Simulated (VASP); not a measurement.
## LaB6: VASP by hand and through ASE

Do runs on LaB6 driven from ASE scripts give what the hand-typed input gives? All runs use PBEsol. The start is a cell from a database of measured crystal structures.

Method: PBEsol; plane waves and PAW (La, B), in VASP 6.6.1.

This is a report of a sequence of runs, with most program output left out.

**1. Set-up**

It takes space group Pm-3m (No. 221, cubic). The conventional cell has a = 4.157 Å, b = 4.157 Å, c = 4.157 Å, α = 90.00°, β = 90.00°, γ = 90.00°. Nearest to La lie 24 B at 3.05 Å. Nearest to B lie 6 B at 1.64 to 2.51 Å and 4 La at 3.05 Å. Farther neighbours are not listed.

Structure file:

```cif
data_structure
_symmetry_space_group_name_H-M 'Pm-3m'
_symmetry_Int_Tables_number 221
_cell_length_a 4.1570
_cell_length_b 4.1570
_cell_length_c 4.1570
_cell_angle_alpha 90.000
_cell_angle_beta 90.000
_cell_angle_gamma 90.000
_cell_volume 71.84
loop_
_atom_site_label
_atom_site_type_symbol
_atom_site_symmetry_multiplicity
_atom_site_Wyckoff_symbol
_atom_site_fract_x
_atom_site_fract_y
_atom_site_fract_z
_atom_site_occupancy
La1 La 1 a 0.00000 0.00000 0.00000 1
B1 B 6 f 0.19750 0.50000 0.50000 1
```

**2. Reference run**

A single point gives energy, forces and stress at these settings. PBEsol restores the gradient expansion of exchange and is tuned for the cells of solids.

Contents of INCAR:

```
SYSTEM = LaB6
PREC = Accurate
ENCUT = 420
EDIFF = 1E-06
NELM = 100
ISMEAR = -1
SIGMA = 0.05
LREAL = .FALSE.
ALGO = Normal
GGA = PS
NBANDS = 21
LASPH = .TRUE.
LORBIT = 11
LWAVE = .FALSE.
LCHARG = .FALSE.
KPAR = 8
ISIF = 2
```

Contents of POSCAR:

```
LaB6
1.0
    4.1570000000      0.0000000000      0.0000000000
    0.0000000000      4.1570000000      0.0000000000
    0.0000000000      0.0000000000      4.1570000000
La B
1 6
Direct
    0.0000000000      0.0000000000      0.0000000000
    0.1975000000      0.5000000000      0.5000000000
    0.5000000000      0.1975000000      0.5000000000
    0.8025000000      0.5000000000      0.5000000000
    0.5000000000      0.8025000000      0.5000000000
    0.5000000000      0.5000000000      0.1975000000
    0.5000000000      0.5000000000      0.8025000000
```

Contents of KPOINTS:

```
Automatic mesh
0
Gamma
7 7 7
0 0 0
```

PAW data sets: La and B (PBE family, release 64).

The run is started by

```bash
$ mpirun -np 8 vasp_std
```

Run time: 5.4 s. Hardware: 8 MPI ranks of Intel Xeon 6975P-C (Granite Rapids), shared host; peak memory 1.4 GiB; 38 s of CPU time.

This run has no spin polarisation. Its electron count is odd, so without a moment it is a metal by construction. The PAW data sets were made with PBE, which is usual practice but a small mismatch for other functionals. At this level the cell is under a tension of 3.6 GPa, so at these settings it is away from equilibrium.

Numbers from this step:

```yaml
scf_cycles: 16
electrons: 29
bands: 21
irreducible_k_points: 20
symmetry_operations: 48
free_energy_toten: -51.4822 eV
energy_at_zero_smearing: -51.4748 eV
fermi_energy: 8.448 eV
pressure: -3.577 GPa
metallic: yes
```

Force by atom:

```
atom  x (eV/Å)  y (eV/Å)  z (eV/Å)   size
 La1     0.000     0.000     0.000  0.000
  B2     0.593     0.000     0.000  0.593
  B3     0.000     0.593     0.000  0.593
  B4    -0.593     0.000     0.000  0.593
  B5     0.000    -0.593     0.000  0.593
  B6     0.000     0.000     0.593  0.593
  B7     0.000     0.000    -0.593  0.593
```

The pressure is -3.58 GPa and the largest force 0.593 eV/Å, so the cell is not at a minimum at these settings.

**3. Total energy, forces and stress (PBEsol, through ASE)**

The single point through ASE, with the structure read from a POSCAR.

Contents of run.py:

```python
import numpy as np
from ase.calculators.vasp import Vasp
from ase.io import read
from ase.dft.bandgap import bandgap

atoms = read('structure.vasp')

calc = Vasp(
    xc='pbesol',
    pp='PBE',
    prec='Accurate',
    encut=420,
    ediff=1e-06,
    nelm=100,
    ismear=-1,
    sigma=0.05,
    lreal=False,
    algo='Normal',
    nbands=21,
    lasph=True,
    lorbit=11,
    lwave=False,
    lcharg=False,
    kpar=8,
    isif=2,
    pp_version='64',
    setups={'La': '', 'B': ''},
    kpts=(7, 7, 7),
    gamma=True,
    txt='vasp.out',
)
atoms.calc = calc

print("energy (eV):", round(atoms.get_potential_energy(), 6))
print("Fermi level (eV):", round(calc.get_fermi_level(), 4))
print("forces (eV/A):")
print(np.round(atoms.get_forces(), 4))
print("stress (GPa, Voigt, tension positive):", np.round(atoms.get_stress() * 160.21766, 3))
gap, p1, p2 = bandgap(calc, direct=False)
print("gap on the mesh (eV):", round(gap, 4))
```

Contents of structure.vasp:

```
LaB6
1.0
    4.1570000000      0.0000000000      0.0000000000
    0.0000000000      4.1570000000      0.0000000000
    0.0000000000      0.0000000000      4.1570000000
La B
1 6
Direct
    0.0000000000      0.0000000000      0.0000000000
    0.1975000000      0.5000000000      0.5000000000
    0.5000000000      0.1975000000      0.5000000000
    0.8025000000      0.5000000000      0.5000000000
    0.5000000000      0.8025000000      0.5000000000
    0.5000000000      0.5000000000      0.1975000000
    0.5000000000      0.5000000000      0.8025000000
```

The run is started by

```bash
$ export ASE_VASP_COMMAND="mpirun -np 8 vasp_std"
$ python run.py
```

Wall time 6 s (8 MPI ranks); peak memory 1.4 GiB.

Force by atom:

(Unchanged from step 2.)

The energy equals that of the run typed by hand within 0.01 meV an atom.

**4. A single point (PBEsol, through ASE)**

The single point through ASE, with the structure read from a CIF with its space group.

run.py, as its differences from that of step 3:

```diff
@@ -5,3 +5,3 @@
 
-atoms = read('structure.vasp')
+atoms = read('LaB6.cif')
```

Contents of LaB6.cif:

```cif
data_LaB6
_cell_length_a 4.15700000
_cell_length_b 4.15700000
_cell_length_c 4.15700000
_cell_angle_alpha 90.00000000
_cell_angle_beta 90.00000000
_cell_angle_gamma 90.00000000
_space_group_name_H-M_alt 'Pm-3m'
_space_group_name_Hall '-P 4 2 3'
_space_group_IT_number 221
loop_
_space_group_symop_operation_xyz
'x,y,z'
'-x,-y,-z'
'-y,x,z'
'y,-x,-z'
'-x,-y,z'
'x,y,-z'
'y,-x,z'
'-y,x,-z'
'x,-y,-z'
'-x,y,z'
'-y,-x,-z'
'y,x,z'
'-x,y,-z'
'x,-y,z'
'y,x,-z'
'-y,-x,z'
'z,x,y'
'-z,-x,-y'
'z,-y,x'
'-z,y,-x'
'z,-x,-y'
'-z,x,y'
'z,y,-x'
'-z,-y,x'
'-z,x,-y'
'z,-x,y'
'-z,-y,-x'
'z,y,x'
'-z,-x,y'
'z,x,-y'
'-z,y,x'
'z,-y,-x'
'y,z,x'
'-y,-z,-x'
'x,z,-y'
'-x,-z,y'
'-y,z,-x'
'y,-z,x'
'-x,z,y'
'x,-z,-y'
'-y,-z,x'
'y,z,-x'
'-x,-z,-y'
'x,z,y'
'y,-z,-x'
'-y,z,x'
'x,-z,y'
'-x,z,-y'
loop_
_atom_site_label
_atom_site_type_symbol
_atom_site_symmetry_multiplicity
_atom_site_Wyckoff_symbol
_atom_site_fract_x
_atom_site_fract_y
_atom_site_fract_z
_atom_site_occupancy
La1 La 1 a 0.0000000000 0.0000000000 0.0000000000 1
B1 B 6 f 0.1975000000 0.5000000000 0.5000000000 1
```

Elapsed: 6 s, on 8 MPI ranks; peak memory 1.4 GiB; 39 s of CPU time.

Force by atom:

```
atom  x (eV/Å)  y (eV/Å)  z (eV/Å)   size
 La1     0.000     0.000     0.000  0.000
  B2     0.593     0.000     0.000  0.593
  B3    -0.593     0.000     0.000  0.593
  B4     0.000     0.593     0.000  0.593
  B5     0.000    -0.593     0.000  0.593
  B6     0.000     0.000     0.593  0.593
  B7     0.000     0.000    -0.593  0.593
```

The energy equals that of the run typed by hand within 0.01 meV an atom.

**5. Relaxing cell and atoms (PBEsol, through ASE)**

Properties are meant for the cell that this level of theory prefers, so cell and atoms are relaxed first (ISIF = 3) until forces and stress are small; EDIFFG sets the threshold.

run.py, as its differences from that of step 4:

```diff
@@ -3,3 +3,2 @@
 from ase.io import read
-from ase.dft.bandgap import bandgap
 
@@ -24,3 +23,6 @@
     kpar=8,
-    isif=2,
+    ibrion=2,
+    nsw=60,
+    isif=3,
+    ediffg=-0.01,
     pp_version='64',
@@ -38,3 +40,5 @@
 print("stress (GPa, Voigt, tension positive):", np.round(atoms.get_stress() * 160.21766, 3))
-gap, p1, p2 = bandgap(calc, direct=False)
-print("gap on the mesh (eV):", round(gap, 4))
+print("cell (A, degrees):", np.round(atoms.cell.cellpar(), 4))
+print("volume (A^3):", round(atoms.get_volume(), 4))
+print("positions:")
+print(np.round(atoms.get_scaled_positions(), 5))
```

Contents of LaB6.cif:

```cif
data_LaB6
_cell_length_a 4.15700000
_cell_length_b 4.15700000
_cell_length_c 4.15700000
_cell_angle_alpha 90.00000000
_cell_angle_beta 90.00000000
_cell_angle_gamma 90.00000000
_space_group_name_H-M_alt 'P1'
_space_group_name_Hall 'P 1'
_space_group_IT_number 1
loop_
_space_group_symop_operation_xyz
'x,y,z'
loop_
_atom_site_label
_atom_site_type_symbol
_atom_site_symmetry_multiplicity
_atom_site_Wyckoff_symbol
_atom_site_fract_x
_atom_site_fract_y
_atom_site_fract_z
_atom_site_occupancy
La1 La 1 a 0.0000000000 0.0000000000 0.0000000000 1
B1 B 1 a 0.1975000000 0.5000000000 0.5000000000 1
B2 B 1 a 0.5000000000 0.1975000000 0.5000000000 1
B3 B 1 a 0.8025000000 0.5000000000 0.5000000000 1
B4 B 1 a 0.5000000000 0.8025000000 0.5000000000 1
B5 B 1 a 0.5000000000 0.5000000000 0.1975000000 1
B6 B 1 a 0.5000000000 0.5000000000 0.8025000000 1
```

Elapsed: 19 s, on 8 MPI ranks; peak memory 1.6 GiB; 2.4 min of CPU time.

The run keeps the 48 symmetry operations of its start, so it cannot find a distortion of lower symmetry.

The steps of the relaxation:

```
step  energy less that of the first step (eV)  largest force (eV/Å)  pressure (GPa)  volume (Å³)
   1                                   0.0000                0.5928           -3.58        71.84
   2                                   0.0681                1.4065            4.22        69.48
   3                                  -0.0278                0.0798           -1.08        70.99
   4                                  -0.0278                0.0939           -1.03        70.98
   5                                  -0.0291                0.0463            0.61        70.29
   6                                  -0.0297                0.0048            0.03        70.53
```

```
conventional cell, symmetrised  before  after  change
                         a (Å)   4.157  4.132  -0.6 %
                         b (Å)   4.157  4.132  -0.6 %
                         c (Å)   4.157  4.132  -0.6 %
              volume (Å³/atom)   10.26  10.08  -1.8 %
```

Final coordinates:

```cif
data_structure
_symmetry_space_group_name_H-M 'P 1'
_symmetry_Int_Tables_number 1
_cell_length_a 4.1317
_cell_length_b 4.1317
_cell_length_c 4.1317
_cell_angle_alpha 90.000
_cell_angle_beta 90.000
_cell_angle_gamma 90.000
_cell_volume 70.53
loop_
_atom_site_label
_atom_site_type_symbol
_atom_site_fract_x
_atom_site_fract_y
_atom_site_fract_z
_atom_site_occupancy
La1 La 0.00000 0.00000 0.00000 1
B2 B 0.19952 0.50000 0.50000 1
B3 B 0.50000 0.19952 0.50000 1
B4 B 0.80048 0.50000 0.50000 1
B5 B 0.50000 0.80048 0.50000 1
B6 B 0.50000 0.50000 0.19952 1
B7 B 0.50000 0.50000 0.80048 1
```

This step gave:

```
free energy (TOTEN)             : -51.5120 eV
energy at zero smearing         : -51.5041 eV
Fermi energy                    : 8.636 eV
pressure                        : 0.02539 GPa
SCF cycles over all ionic steps : 50
```

It ends with a largest force of 0.005 eV/Å and a pressure of 0.03 GPa.

**6. Energy against volume, from ASE (PBEsol)**

An ASE loop scales the volume and fits the energies, which gives the bulk modulus from energies alone.

Contents of run.py:

```python
import numpy as np
from ase.calculators.vasp import Vasp
from ase.io import read
from ase.eos import EquationOfState
from ase.units import GPa

atoms = read('structure.vasp')

calc = Vasp(
    xc='pbesol',
    pp='PBE',
    prec='Accurate',
    encut=420,
    ediff=1e-06,
    nelm=100,
    ismear=-1,
    sigma=0.05,
    lreal=False,
    algo='Normal',
    nbands=21,
    lasph=True,
    lorbit=11,
    lwave=False,
    lcharg=False,
    kpar=8,
    isif=2,
    pp_version='64',
    setups={'La': '', 'B': ''},
    kpts=(7, 7, 7),
    gamma=True,
    txt='vasp.out',
)
atoms.calc = calc

cell, volumes, energies = atoms.get_cell(), [], []
for x in [0.94, 0.96, 0.98, 1.0, 1.02, 1.04, 1.06]:
    atoms.set_cell(cell * x ** (1 / 3), scale_atoms=True)
    volumes.append(atoms.get_volume())
    energies.append(atoms.get_potential_energy())
    print(f"{x:.2f}  V = {volumes[-1]:.4f} A^3  E = {energies[-1]:.6f} eV")
v0, e0, b0 = EquationOfState(volumes, energies, eos="birchmurnaghan").fit()
print(f"V0 = {v0:.4f} A^3  E0 = {e0:.6f} eV  B0 = {b0 / GPa:.2f} GPa")
```

structure.vasp is that of step 3.

Run time: 41 s. Hardware: 8 MPI ranks; peak memory 1.4 GiB; 4.5 min of CPU time.

This step gave:

```yaml
bulk_modulus: 183.3 GPa
equilibrium_volume_of_the_fit: 10.06 Å³/atom
```

The fitted volume lies -0.17 % from the relaxed one.

**7. BFGS in ASE (PBEsol)**

Here ASE drives the relaxation and calls VASP for forces and stress at each step.

Contents of run.py:

```python
import numpy as np
from ase.calculators.vasp import Vasp
from ase import Atoms
from ase.optimize import BFGS
from ase.filters import FrechetCellFilter

atoms = Atoms(['La', 'B', 'B', 'B', 'B', 'B', 'B'],
              cell=[[4.157, 0.0, 0.0], [0.0, 4.157, 0.0], [0.0, 0.0, 4.157]],
              scaled_positions=[[0.0, 0.0, 0.0], [0.1975, 0.5, 0.5], [0.5, 0.1975, 0.5], [0.8025, 0.5, 0.5], [0.5, 0.8025, 0.5], [0.5, 0.5, 0.1975], [0.5, 0.5, 0.8025]],
              pbc=True)

calc = Vasp(
    xc='pbesol',
    pp='PBE',
    prec='Accurate',
    encut=420,
    ediff=1e-06,
    nelm=100,
    ismear=-1,
    sigma=0.05,
    lreal=False,
    algo='Normal',
    nbands=21,
    lasph=True,
    lorbit=11,
    lwave=False,
    lcharg=False,
    kpar=8,
    isif=2,
    pp_version='64',
    setups={'La': '', 'B': ''},
    kpts=(7, 7, 7),
    gamma=True,
    txt='vasp.out',
)
atoms.calc = calc

BFGS(FrechetCellFilter(atoms)).run(fmax=0.02, steps=30)
print("cell (A, degrees):", np.round(atoms.cell.cellpar(), 4))
print("volume (A^3):", round(atoms.get_volume(), 4))
print("energy (eV):", round(atoms.get_potential_energy(), 6))
print("Fermi level (eV):", round(calc.get_fermi_level(), 4))
print("forces (eV/A):")
print(np.round(atoms.get_forces(), 4))
print("stress (GPa, Voigt, tension positive):", np.round(atoms.get_stress() * 160.21766, 3))
```

It took 42 s on 8 MPI ranks; peak memory 1.4 GiB.

This step gave:

```yaml
optimizer_steps: 6
volume_after_bfgs: 10.07 Å³/atom
```

**8. The runs together**

```
                                                run  atoms   mesh  energy (eV/atom)  pressure (GPa)
                                      INCAR by hand      7  7×7×7          -7.35355          -3.577
                  ASE, structure read from a POSCAR      7  7×7×7          -7.35355          -3.577
ASE, structure read from a CIF with its space group      7  7×7×7          -7.35355          -3.577
```

**9. Self-consistent run (PBEsol, through ASE), changed input**

This run is made with a changed input; what comes of it follows.

run.py, as its differences from that of step 7:

```diff
@@ -3,4 +3,3 @@
 from ase import Atoms
-from ase.optimize import BFGS
-from ase.filters import FrechetCellFilter
+from ase.dft.bandgap import bandgap
 
@@ -17,3 +16,3 @@
     ediff=1e-06,
-    nelm=100,
+    nelm=52,
     ismear=-1,
@@ -29,2 +28,3 @@
     isif=2,
+    icharg=11,
     pp_version='64',
@@ -37,5 +37,2 @@
 
-BFGS(FrechetCellFilter(atoms)).run(fmax=0.02, steps=30)
-print("cell (A, degrees):", np.round(atoms.cell.cellpar(), 4))
-print("volume (A^3):", round(atoms.get_volume(), 4))
 print("energy (eV):", round(atoms.get_potential_energy(), 6))
@@ -45 +42,3 @@
 print("stress (GPa, Voigt, tension positive):", np.round(atoms.get_stress() * 160.21766, 3))
+gap, p1, p2 = bandgap(calc, direct=False)
+print("gap on the mesh (eV):", round(gap, 4))
```

Elapsed: 5.6 s, on 8 MPI ranks.

The input was rejected at the start.

VASP's message: “ERROR: charge density could not be read from file CHGCAR for ICHARG>10”. No number of this run is used.

Settings moved from the usual: NELM = 52 and ICHARG = 11.

**10. What came out**

| Quantity | Value |
| --- | --- |
| energy, INCAR by hand | -7.35355 eV/atom |
| energy, ASE, structure read from a POSCAR | -7.35355 eV/atom |
| energy, ASE, structure read from a CIF with its space group | -7.35355 eV/atom |
| volume from VASP's own relaxation | 10.08 Å³/atom |
| volume from the fit of the ASE volume loop | 10.06 Å³/atom |
| volume from BFGS in ASE | 10.07 Å³/atom |

With the structure read from a POSCAR, ASE's run reproduces the energy of the run typed by hand. With the structure read from a CIF with its space group, ASE's run reproduces the energy of the run typed by hand. The routes to the equilibrium volume agree within 0.17 %. VASP's relaxation keeps the plane waves of its start, while ASE starts VASP afresh at each cell, and a loop at fixed shape can't relax anything but the volume. With an odd electron count and no spin the cell is a metal by construction.

[Lines on the potential files, build, host, timing and source positions are cut from VASP's logs without a mark.]

[Logs are printed without paths, hosts, clocks, repeated set-up lines and the standing remarks that a program may print on its own settings, such as how far it seeks lower states.]

[Hosts, paths, dates, database ids (printed as entryN), source tags and the programs' standing remarks are cut or masked in the printed files.]

[A measured line is paired with the nearest computed mode of its activity, which favours agreement.]

[In band tables of VASP the shares of atoms and orbitals are scaled to a sum of 1 inside the atoms' spheres.]
